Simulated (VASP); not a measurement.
# Lattice of PW across functionals and dispersion corrections, part 2 of 4

Which functional gives the lattice of PW as experiment finds it, and is a dearer one worth its cost? The start is a cell from a database of measured crystal structures.

VASP 6.6.1, plane waves and PAW; the level of theory is named at each step.

Still holding for the runs below: The k-mesh is coarse for a metal.

So far. Step 2 (Relaxation with LDA): It ends with a largest force of 0.004 eV/Å and a pressure of 0.02 GPa. The volume lies -1.5 % from that of the database's start, which holds the thermal and zero-point expansion of its experiment. The conventional cell has a = 5.681, b = 3.225 and c = 6.187 Å.

**3. Relaxation with PBEsol**

This step: PBEsol; plane waves and PAW (P, W) (VASP 6.6.1).

PBEsol restores the gradient expansion of exchange and is tuned for the cells of solids.

Input file INCAR:

```
SYSTEM = PW
PREC = Accurate
ENCUT = 520
EDIFF = 1E-06
NELM = 100
ISMEAR = -1
SIGMA = 0.05
LREAL = .FALSE.
ALGO = Normal
GGA = PS
NBANDS = 30
LASPH = .TRUE.
LORBIT = 11
LWAVE = .FALSE.
LCHARG = .FALSE.
KPAR = 8
IBRION = 2
NSW = 60
ISIF = 3
EDIFFG = -0.01
```

Input file POSCAR:

```
PW
1.0
    5.7170000000      0.0000000000      0.0000000000
    0.0000000000      3.2380000000      0.0000000000
    0.0000000000      0.0000000000      6.2190000000
P W
4 4
Direct
    0.8000000000      0.7500000000      0.6200000000
    0.2000000000      0.2500000000      0.3800000000
    0.7000000000      0.2500000000      0.1200000000
    0.3000000000      0.7500000000      0.8800000000
    0.0000000000      0.7500000000      0.1750000000
    0.0000000000      0.2500000000      0.8250000000
    0.5000000000      0.2500000000      0.6750000000
    0.5000000000      0.7500000000      0.3250000000
```

Input file KPOINTS:

```
Automatic mesh
0
Gamma
4 6 3
0 0 0
```

Potentials, in the order of the species: P and W (PBE family, release 64).

The run is started by

```bash
> mpirun -np 8 vasp_std
```

The log of the run:

```text
[banner, memory and clock lines left out]
running    8 mpi-ranks, on    1 nodes
 distrk:  each k-point on    1 cores,    8 groups
 distr:  one band on    1 cores,    1 groups

 POSCAR found type information on POSCAR P W
 POSCAR found :  2 types and       8 ions
 [... a notice as in an earlier step ...]

 [... a notice as in an earlier step ...]

 LDA part: xc-table for (Slater+PW92), standard interpolation
 POSCAR, INCAR and KPOINTS ok, starting setup
 FFT: planning ... GRIDC
 FFT: planning ... GRID_SOFT
 FFT: planning ... GRID
 WAVECAR not read
 entering main loop
       N       E                     dE             d eps       ncg     rms          rms(c)
DAV:   1     0.169574331630E+03    0.16957E+03   -0.19454E+04  1440   0.131E+03
DAV:   2    -0.657157215054E+02   -0.23529E+03   -0.22564E+03  1756   0.303E+02
DAV:   3    -0.826848606613E+02   -0.16969E+02   -0.16319E+02  2064   0.666E+01
DAV:   4    -0.831640253430E+02   -0.47916E+00   -0.46551E+00  1908   0.110E+01
DAV:   5    -0.831760891418E+02   -0.12064E-01   -0.12000E-01  1934   0.165E+00    0.562E+01
DAV:   7    -0.797404700626E+02    0.51653E+00   -0.11587E+00  1772   0.508E+00    0.757E+00
DAV:   8    -0.797193054386E+02    0.21165E-01   -0.17636E-01  2028   0.211E+00    0.831E-01
DAV:   9    -0.797132666445E+02    0.60388E-02   -0.13366E-02  1760   0.543E-01    0.525E-01
DAV:  10    -0.797127538304E+02    0.51281E-03   -0.68108E-03  1952   0.362E-01    0.167E-01
DAV:  11    -0.797127150405E+02    0.38790E-04   -0.56657E-04  1878   0.108E-01    0.882E-02
DAV:  12    -0.797127213222E+02   -0.62816E-05   -0.56767E-05  1714   0.356E-02    0.462E-02
DAV:  13    -0.797127143471E+02    0.69751E-05   -0.41568E-05  1772   0.280E-02    0.577E-03
DAV:  14    -0.797127142377E+02    0.10942E-06   -0.33384E-06  1422   0.106E-02
   1 F= -.79712714E+02 E0= -.79691298E+02  d E =-.797127E+02
 curvature:   0.00 expect dE= 0.000E+00 dE for cont linesearch  0.000E+00
 trial: gam= 0.00000 g(F)=  0.175E+01 g(S)=  0.247E+01 ort = 0.000E+00 (trialstep = 0.100E+01)
 search vector abs. value=  0.422E+01
 bond charge predicted
       N       E                     dE             d eps       ncg     rms          rms(c)
DAV:   1    -0.808629414398E+02   -0.11502E+01   -0.13887E+02  1440   0.559E+01    0.224E+01
DAV:   2    -0.797058071191E+02    0.11571E+01   -0.49880E+00  1818   0.113E+01    0.144E+01
DAV:   3    -0.790696249423E+02    0.63618E+00   -0.11554E+00  1770   0.465E+00    0.295E+00
DAV:   4    -0.790472659438E+02    0.22359E-01   -0.87321E-02  1992   0.131E+00    0.619E-01
DAV:   5    -0.790472570702E+02    0.88737E-05   -0.46304E-03  1886   0.325E-01    0.213E-01
DAV:   6    -0.790472984525E+02   -0.41382E-04   -0.21090E-04  2208   0.662E-02    0.665E-02
DAV:   7    -0.790472994661E+02   -0.10136E-05   -0.16522E-05  1858   0.176E-02    0.990E-03
DAV:   8    -0.790472993452E+02    0.12089E-06   -0.33569E-06  1456   0.976E-03
   2 F= -.79047299E+02 E0= -.79028076E+02  d E =0.665415E+00
[... from here on, the cycles between the ionic steps are left out ...]
   3 F= -.80528624E+02 E0= -.80506772E+02  d E =-.815909E+00
   4 F= -.81411394E+02 E0= -.81397745E+02  d E =-.882770E+00
   5 F= -.81518929E+02 E0= -.81505219E+02  d E =-.990306E+00
   6 F= -.82019001E+02 E0= -.82007177E+02  d E =-.500072E+00
   7 F= -.82020357E+02 E0= -.82008764E+02  d E =-.501427E+00
   8 F= -.82162958E+02 E0= -.82147659E+02  d E =-.142601E+00
   9 F= -.82167451E+02 E0= -.82152983E+02  d E =-.147094E+00
  10 F= -.82190161E+02 E0= -.82174555E+02  d E =-.227098E-01
  11 F= -.82214137E+02 E0= -.82198907E+02  d E =-.466863E-01
  12 F= -.82247494E+02 E0= -.82232493E+02  d E =-.333568E-01
  13 F= -.82259627E+02 E0= -.82245224E+02  d E =-.454897E-01
  14 F= -.82274407E+02 E0= -.82260294E+02  d E =-.147801E-01
  15 F= -.82274895E+02 E0= -.82260840E+02  d E =-.152677E-01
  16 F= -.82273140E+02 E0= -.82259086E+02  d E =0.175421E-02
  17 F= -.82275633E+02 E0= -.82261572E+02  d E =-.738072E-03
  18 F= -.82275764E+02 E0= -.82261656E+02  d E =-.131683E-03
 trial-energy change:   -0.000132  1 .order   -0.000135   -0.000339    0.000070
 step:   0.6786(harm=  0.6786)  dis= 0.00115  next Energy=   -82.275773 (dE=-0.141E-03)
 bond charge predicted
       N       E                     dE             d eps       ncg     rms          rms(c)
DAV:   1    -0.822757712730E+02   -0.69236E-05   -0.85798E-04  1440   0.132E-01    0.112E-02
DAV:   2    -0.822757710550E+02    0.21800E-06   -0.19353E-05  1954   0.245E-02    0.786E-03
DAV:   3    -0.822757705812E+02    0.47384E-06   -0.75641E-07  1020   0.489E-03
  19 F= -.82275771E+02 E0= -.82261668E+02  d E =-.137985E-03
 curvature:  -0.38 expect dE=-0.113E-04 dE for cont linesearch -0.581E-07
 trial: gam= 0.06628 g(F)=  0.271E-04 g(S)=  0.234E-05 ort =-0.843E-05 (trialstep = 0.790E+00)
 search vector abs. value=  0.304E-04
 reached required accuracy - stopping structural energy minimisation
```

Elapsed: 2.9 min, on 8 MPI ranks of AMD EPYC 7R43, shared host; peak memory 2 GiB.

Parts of OUTCAR (step 3):

```text
 Found     24 irreducible k-points:

   NELECT =      44.0000    total number of electrons

 E-fermi :   9.4515

 k-point     1 :       0.0000    0.0000    0.0000
  band No.  band energies     occupation
    ...
     19       8.4545      2.00000
     20       8.5265      2.00000
     21       8.6016      2.00000
     22       8.8419      1.99999
     23       8.9793      1.99984
     24      10.0335      0.00002
     25      10.4154      0.00000
     26      10.6793      0.00000
     27      10.9086      0.00000
     28      11.2709      0.00000
    ...

 k-point     2 :       0.2500    0.0000    0.0000
  band No.  band energies     occupation
    ...
     19       8.2445      2.00000
     20       8.3799      2.00000
     21       8.3802      2.00000
     22       9.4320      1.19268
     23       9.4462      1.05246
     24      10.1344      0.00000
     25      10.4340      0.00000
     26      10.6860      0.00000
     27      11.0262      0.00000
     28      11.4045      0.00000
    ...

  Total        0.0140938     -0.0133981      0.0030503      0.0000000      0.0000000      0.0000000
  in kB        0.1979984     -0.1882254      0.0428522      0.0000000      0.0000000      0.0000000
  external PRESSURE =       0.0175417 kB  Pullay stress =       0.0000000 kB

  energy-cutoff  :      520.00
  volume of cell :      114.05
      direct lattice vectors                 reciprocal lattice vectors
     5.686287572 -0.000000000  0.000000000     0.175861665 -0.000000000  0.000000000
     0.000000000  3.229501301  0.000000000     0.000000000  0.309645331  0.000000000
     0.000000000  0.000000000  6.210293364     0.000000000  0.000000000  0.161022989

 POSITION                                       TOTAL-FORCE (eV/Angst)
 -----------------------------------------------------------------------------------
      4.65306      2.42213      3.51000        -0.003945      0.000000     -0.007458
      1.03322      0.80738      2.70029         0.003945     -0.000000      0.007458
      3.87637      0.80738      0.40486         0.003945     -0.000000     -0.007458
      1.80992      2.42213      5.80544        -0.003945      0.000000      0.007458
      5.60921      2.42213      1.16576         0.008336     -0.000000     -0.000016
      0.07708      0.80738      5.04453        -0.008336      0.000000      0.000016
      2.92023      0.80738      4.27091        -0.008336      0.000000     -0.000016
      2.76606      2.42213      1.93938         0.008336     -0.000000      0.000016
 -----------------------------------------------------------------------------------
    total drift:                               -0.000000     -0.000000     -0.000000

  FREE ENERGIE OF THE ION-ELECTRON SYSTEM (eV)
  ---------------------------------------------------
  free  energy   TOTEN  =       -82.2757705812 eV

  energy  without entropy=      -82.2475663399  energy(sigma->0) =      -82.26166846

 total charge
# of ion       s       p       d       tot
------------------------------------------
    1        1.000   1.493   0.000   2.492
    2        1.000   1.493   0.000   2.492
    3        1.000   1.493   0.000   2.492
    4        1.000   1.493   0.000   2.492
    5        0.576   0.704   4.413   5.693
    6        0.576   0.704   4.413   5.693
    7        0.576   0.704   4.413   5.693
    8        0.576   0.704   4.413   5.693
--------------------------------------------------
tot          6.303   8.789  17.650  32.742

[... 9 parts as in an earlier step ...]

[... 5 further parts left out ...]
```

The PAW data sets were made with PBE, which is usual practice but a small mismatch for other functionals.

The steps of the relaxation:

```
step  energy less that of the first step (eV)  largest force (eV/Å)  pressure (GPa)  volume (Å³)
   1                                   0.0000                2.9663           15.77       115.12
   2                                   0.6654                0.9312          -28.67       140.32
   3                                  -0.8159                1.8040           -8.43       124.97
   4                                  -1.6987                1.2636           -4.14       120.95
   5                                  -1.8062                1.7412           -0.64       119.12
   6                                  -2.3063                0.9783            1.51       115.45
   7                                  -2.3076                0.9840            1.28       115.62
   8                                  -2.4502                0.3917           -4.71       117.10
   9                                  -2.4547                0.3630           -3.90       116.87
  10                                  -2.4774                0.4808            4.72       112.73
  11                                  -2.5014                0.3998            0.97       114.43
  12                                  -2.5348                0.2403            0.46       114.42
  13                                  -2.5469                0.2360           -0.04       114.42
  14                                  -2.5617                0.0753           -0.54       114.36
  15                                  -2.5622                0.0470           -0.64       114.35
  16                                  -2.5604                0.0321            1.42       113.46
  17                                  -2.5629                0.0297            0.08       114.04
  18                                  -2.5630                0.0128           -0.01       114.05
  19                                  -2.5631                0.0084            0.00       114.05
```

```
conventional cell, symmetrised  before  after  change
                         a (Å)   5.717  5.686  -0.5 %
                         b (Å)   3.238  3.230  -0.3 %
                         c (Å)   6.219  6.210  -0.1 %
              volume (Å³/atom)   14.39  14.26  -0.9 %
```

The atoms that moved most (Å, as changes of fractional coordinates times the final cell):

```
atom      dx     dy      dz  length
  P2  -0.104  0.000   0.340   0.356
  P4   0.104  0.000   0.340   0.356
  P1   0.104  0.000  -0.340   0.356
  P3  -0.104  0.000  -0.340   0.356
  W5  -0.077  0.000   0.079   0.110
  W8  -0.077  0.000  -0.079   0.110
  W7   0.077  0.000   0.079   0.110
  W6   0.077  0.000  -0.079   0.110
```

The relaxed structure:

```xyz
8
Lattice="5.6863 0.0000 0.0000 0.0000 3.2295 0.0000 0.0000 0.0000 6.2103" Properties=species:S:1:pos:R:3 pbc="T T T"
P     4.6531    2.4221    3.5100
P     1.0332    0.8074    2.7003
P     3.8764    0.8074    0.4049
P     1.8099    2.4221    5.8054
W    -0.0771    2.4221    1.1658
W     0.0771    0.8074    5.0445
W     2.9202    0.8074    4.2709
W     2.7661    2.4221    1.9394
```

Numbers from this step:

| Quantity | Value |
| --- | --- |
| free energy (TOTEN) | -82.2758 eV |
| energy at zero smearing | -82.2617 eV |
| Fermi energy | 9.451 eV |
| pressure | 0.001754 GPa |
| SCF cycles over all ionic steps | 138 |

It ends at 14.26 Å³/atom, -0.9 % from the start, with 0.00 GPa left. The conventional cell has a = 5.686, b = 3.230 and c = 6.210 Å.

**4. Relaxation with r2SCAN**

This step: r2SCAN; plane waves and PAW (P, W) (VASP 6.6.1).

r2SCAN adds the kinetic-energy density, costs more than a GGA and is run with LASPH.

INCAR, as its differences from that of step 3:

```diff
@@ -9,5 +9,5 @@
 ALGO = Normal
-GGA = PS
+METAGGA = R2SCAN
+LASPH = .TRUE.
 NBANDS = 30
-LASPH = .TRUE.
 LORBIT = 11
```

POSCAR is that of step 3.

KPOINTS is that of step 3.

The run is started by

```bash
> mpirun -np 8 vasp_std
```

The log of the run:

```text
[banner, memory and clock lines left out]
running    8 mpi-ranks, on    1 nodes
[...]
[... a notice as in an earlier step ...]

 [... a notice as in an earlier step ...]

 LDA part: xc-table for (None), standard interpolation
 POSCAR, INCAR and KPOINTS ok, starting setup
[...]
entering main loop
       N       E                     dE             d eps       ncg     rms          rms(c)
DAV:   1     0.168024529772E+02    0.16802E+02   -0.20336E+04  1440   0.137E+03
DAV:   2    -0.228048592231E+03   -0.24485E+03   -0.23455E+03  1754   0.317E+02
DAV:   3    -0.246178780428E+03   -0.18130E+02   -0.17433E+02  2040   0.705E+01
DAV:   4    -0.246715012866E+03   -0.53623E+00   -0.52194E+00  1932   0.121E+01
[...]
DAV:  12    -0.242400389519E+03   -0.25767E-04   -0.15886E-04  1760   0.591E-02    0.317E-02
DAV:  13    -0.242400384535E+03    0.49832E-05   -0.49867E-05  1724   0.339E-02    0.879E-03
DAV:  14    -0.242400384145E+03    0.39026E-06   -0.49185E-06  1840   0.122E-02
[...]
4 F= -.24335142E+03 E0= -.24333060E+03  d E =-.951035E+00
   5 F= -.24409138E+03 E0= -.24407764E+03  d E =-.739961E+00
   6 F= -.24419512E+03 E0= -.24418151E+03  d E =-.843699E+00
   7 F= -.24459996E+03 E0= -.24458828E+03  d E =-.404837E+00
   8 F= -.24463743E+03 E0= -.24462569E+03  d E =-.442312E+00
   9 F= -.24479821E+03 E0= -.24478650E+03  d E =-.160782E+00
  10 F= -.24480827E+03 E0= -.24479596E+03  d E =-.170839E+00
  11 F= -.24484109E+03 E0= -.24482822E+03  d E =-.328237E-01
  12 F= -.24484179E+03 E0= -.24482885E+03  d E =-.335191E-01
  13 F= -.24486623E+03 E0= -.24485376E+03  d E =-.244394E-01
  14 F= -.24487309E+03 E0= -.24486061E+03  d E =-.312993E-01
  15 F= -.24488539E+03 E0= -.24487289E+03  d E =-.123024E-01
  16 F= -.24489416E+03 E0= -.24488180E+03  d E =-.210740E-01
  17 F= -.24489591E+03 E0= -.24488344E+03  d E =-.174623E-02
  18 F= -.24489609E+03 E0= -.24488359E+03  d E =-.193113E-02
  19 F= -.24489636E+03 E0= -.24488386E+03  d E =-.270370E-03
  20 F= -.24489636E+03 E0= -.24488386E+03  d E =-.271556E-03
  21 F= -.24489650E+03 E0= -.24488402E+03  d E =-.140037E-03
 trial-energy change:   -0.000140  1 .order   -0.000150   -0.000342    0.000043
 step:   0.5522(harm=  0.5628)  dis= 0.00116  next Energy=  -244.896507 (dE=-0.143E-03)
 reached required accuracy - stopping structural energy minimisation
```

Wall time 11 min (8 MPI ranks); peak memory 2.3 GiB; 90 min of CPU time.

Parts of OUTCAR (step 4):

```text
  Total       -0.0766155     -0.0267226      0.0271104     -0.0000000      0.0000000      0.0000000
  in kB       -1.0592596     -0.3694583      0.3748193     -0.0000000      0.0000000      0.0000000
  external PRESSURE =      -0.3512995 kB  Pullay stress =       0.0000000 kB

 POSITION                                       TOTAL-FORCE (eV/Angst)
 -----------------------------------------------------------------------------------
      4.66789      2.45132      3.51297        -0.001710     -0.000000      0.003069
      1.06258      0.81711      2.67426         0.001710      0.000000     -0.003069
      3.92781      0.81711      0.41935         0.001710      0.000000      0.003069
      1.80266      2.45132      5.76787        -0.001710     -0.000000     -0.003069
      5.65042      2.45132      1.15767        -0.003920     -0.000000      0.000744
      0.08005      0.81711      5.02956         0.003920      0.000000     -0.000744
      2.94528      0.81711      4.25128         0.003920      0.000000      0.000744
      2.78518      2.45132      1.93595        -0.003920     -0.000000     -0.000744
 -----------------------------------------------------------------------------------
    total drift:                               -0.000000     -0.000000      0.000000

  FREE ENERGIE OF THE ION-ELECTRON SYSTEM (eV)
  ---------------------------------------------------
  free  energy   TOTEN  =      -244.8965039936 eV

  energy  without entropy=     -244.8715352614  energy(sigma->0) =     -244.88401963

[... 2 parts as in an earlier step ...]

[... 2 further parts left out ...]
[key lines of the parts left out:]
E-fermi :   9.3321
```

The steps of the relaxation:

```
step  energy less that of the first step (eV)  largest force (eV/Å)  pressure (GPa)  volume (Å³)
   1                                   0.0000                3.0478           18.93       115.12
   2                                   1.2081                1.0881          -30.59       145.79
   3                                  -0.9473                1.8328           -7.64       126.13
   4                                  -0.9510                1.8890           -6.37       125.44
   5                                  -1.6910                1.1906           -1.83       121.82
   6                                  -1.7947                1.7929            1.78       120.02
   7                                  -2.1996                0.9865           -1.47       119.44
   8                                  -2.2370                1.0050           -2.18       119.22
   9                                  -2.3978                0.5177            0.51       116.94
  10                                  -2.4079                0.4225            1.55       116.24
  11                                  -2.4407                0.2893           -1.66       117.39
  12                                  -2.4414                0.2769           -2.18       117.58
  13                                  -2.4658                0.1382           -0.85       116.86
  14                                  -2.4727                0.1686            0.28       116.27
  15                                  -2.4850                0.1328            0.14       116.21
  16                                  -2.4938                0.1191           -0.06       116.09
  17                                  -2.4955                0.0382           -0.12       116.02
  18                                  -2.4957                0.0413           -0.15       115.98
  19                                  -2.4960                0.0206            0.19       115.81
  20                                  -2.4960                0.0206            0.19       115.81
  21                                  -2.4961                0.0040           -0.04       115.88
```

```
conventional cell, symmetrised  before  after  change
                         a (Å)   5.717  5.730  +0.2 %
                         b (Å)   3.238  3.268  +0.9 %
                         c (Å)   6.219  6.187  -0.5 %
              volume (Å³/atom)   14.39  14.49  +0.7 %
```

The atoms that moved most (Å, as changes of fractional coordinates times the final cell):

```
atom      dx     dy      dz  length
  P2  -0.084  0.000   0.323   0.334
  P4   0.084  0.000   0.323   0.334
  P3  -0.084  0.000  -0.323   0.334
  P1   0.084  0.000  -0.323   0.334
  W5  -0.080  0.000   0.075   0.110
  W7   0.080  0.000   0.075   0.110
  W6   0.080  0.000  -0.075   0.110
  W8  -0.080  0.000  -0.075   0.110
```

Final coordinates:

```xyz
8
Lattice="5.7305 0.0000 0.0000 0.0000 3.2684 0.0000 0.0000 0.0000 6.1872" Properties=species:S:1:pos:R:3 pbc="T T T"
P     4.6679    2.4513    3.5130
P     1.0626    0.8171    2.6743
P     3.9278    0.8171    0.4194
P     1.8027    2.4513    5.7679
W    -0.0800    2.4513    1.1577
W     0.0800    0.8171    5.0296
W     2.9453    0.8171    4.2513
W     2.7852    2.4513    1.9359
```

It ends at 14.49 Å³/atom, +0.7 % from the start, with -0.04 GPa left. The conventional cell has a = 5.730, b = 3.268 and c = 6.187 Å.

(Continued in part 3 of 4.)

[Lines on the potential files, build, host, timing and source positions are cut from VASP's logs without a mark.]

[Logs are printed without paths, hosts, clocks, repeated set-up lines and the standing remarks that a program may print on its own settings, such as how far it seeks lower states.]

[Hosts, paths, dates, database ids (printed as entryN), source tags and the programs' standing remarks are cut or masked in the printed files.]

[A measured line is paired with the nearest computed mode of its activity, which favours agreement.]

[In band tables of VASP the shares of atoms and orbitals are scaled to a sum of 1 inside the atoms' spheres.]
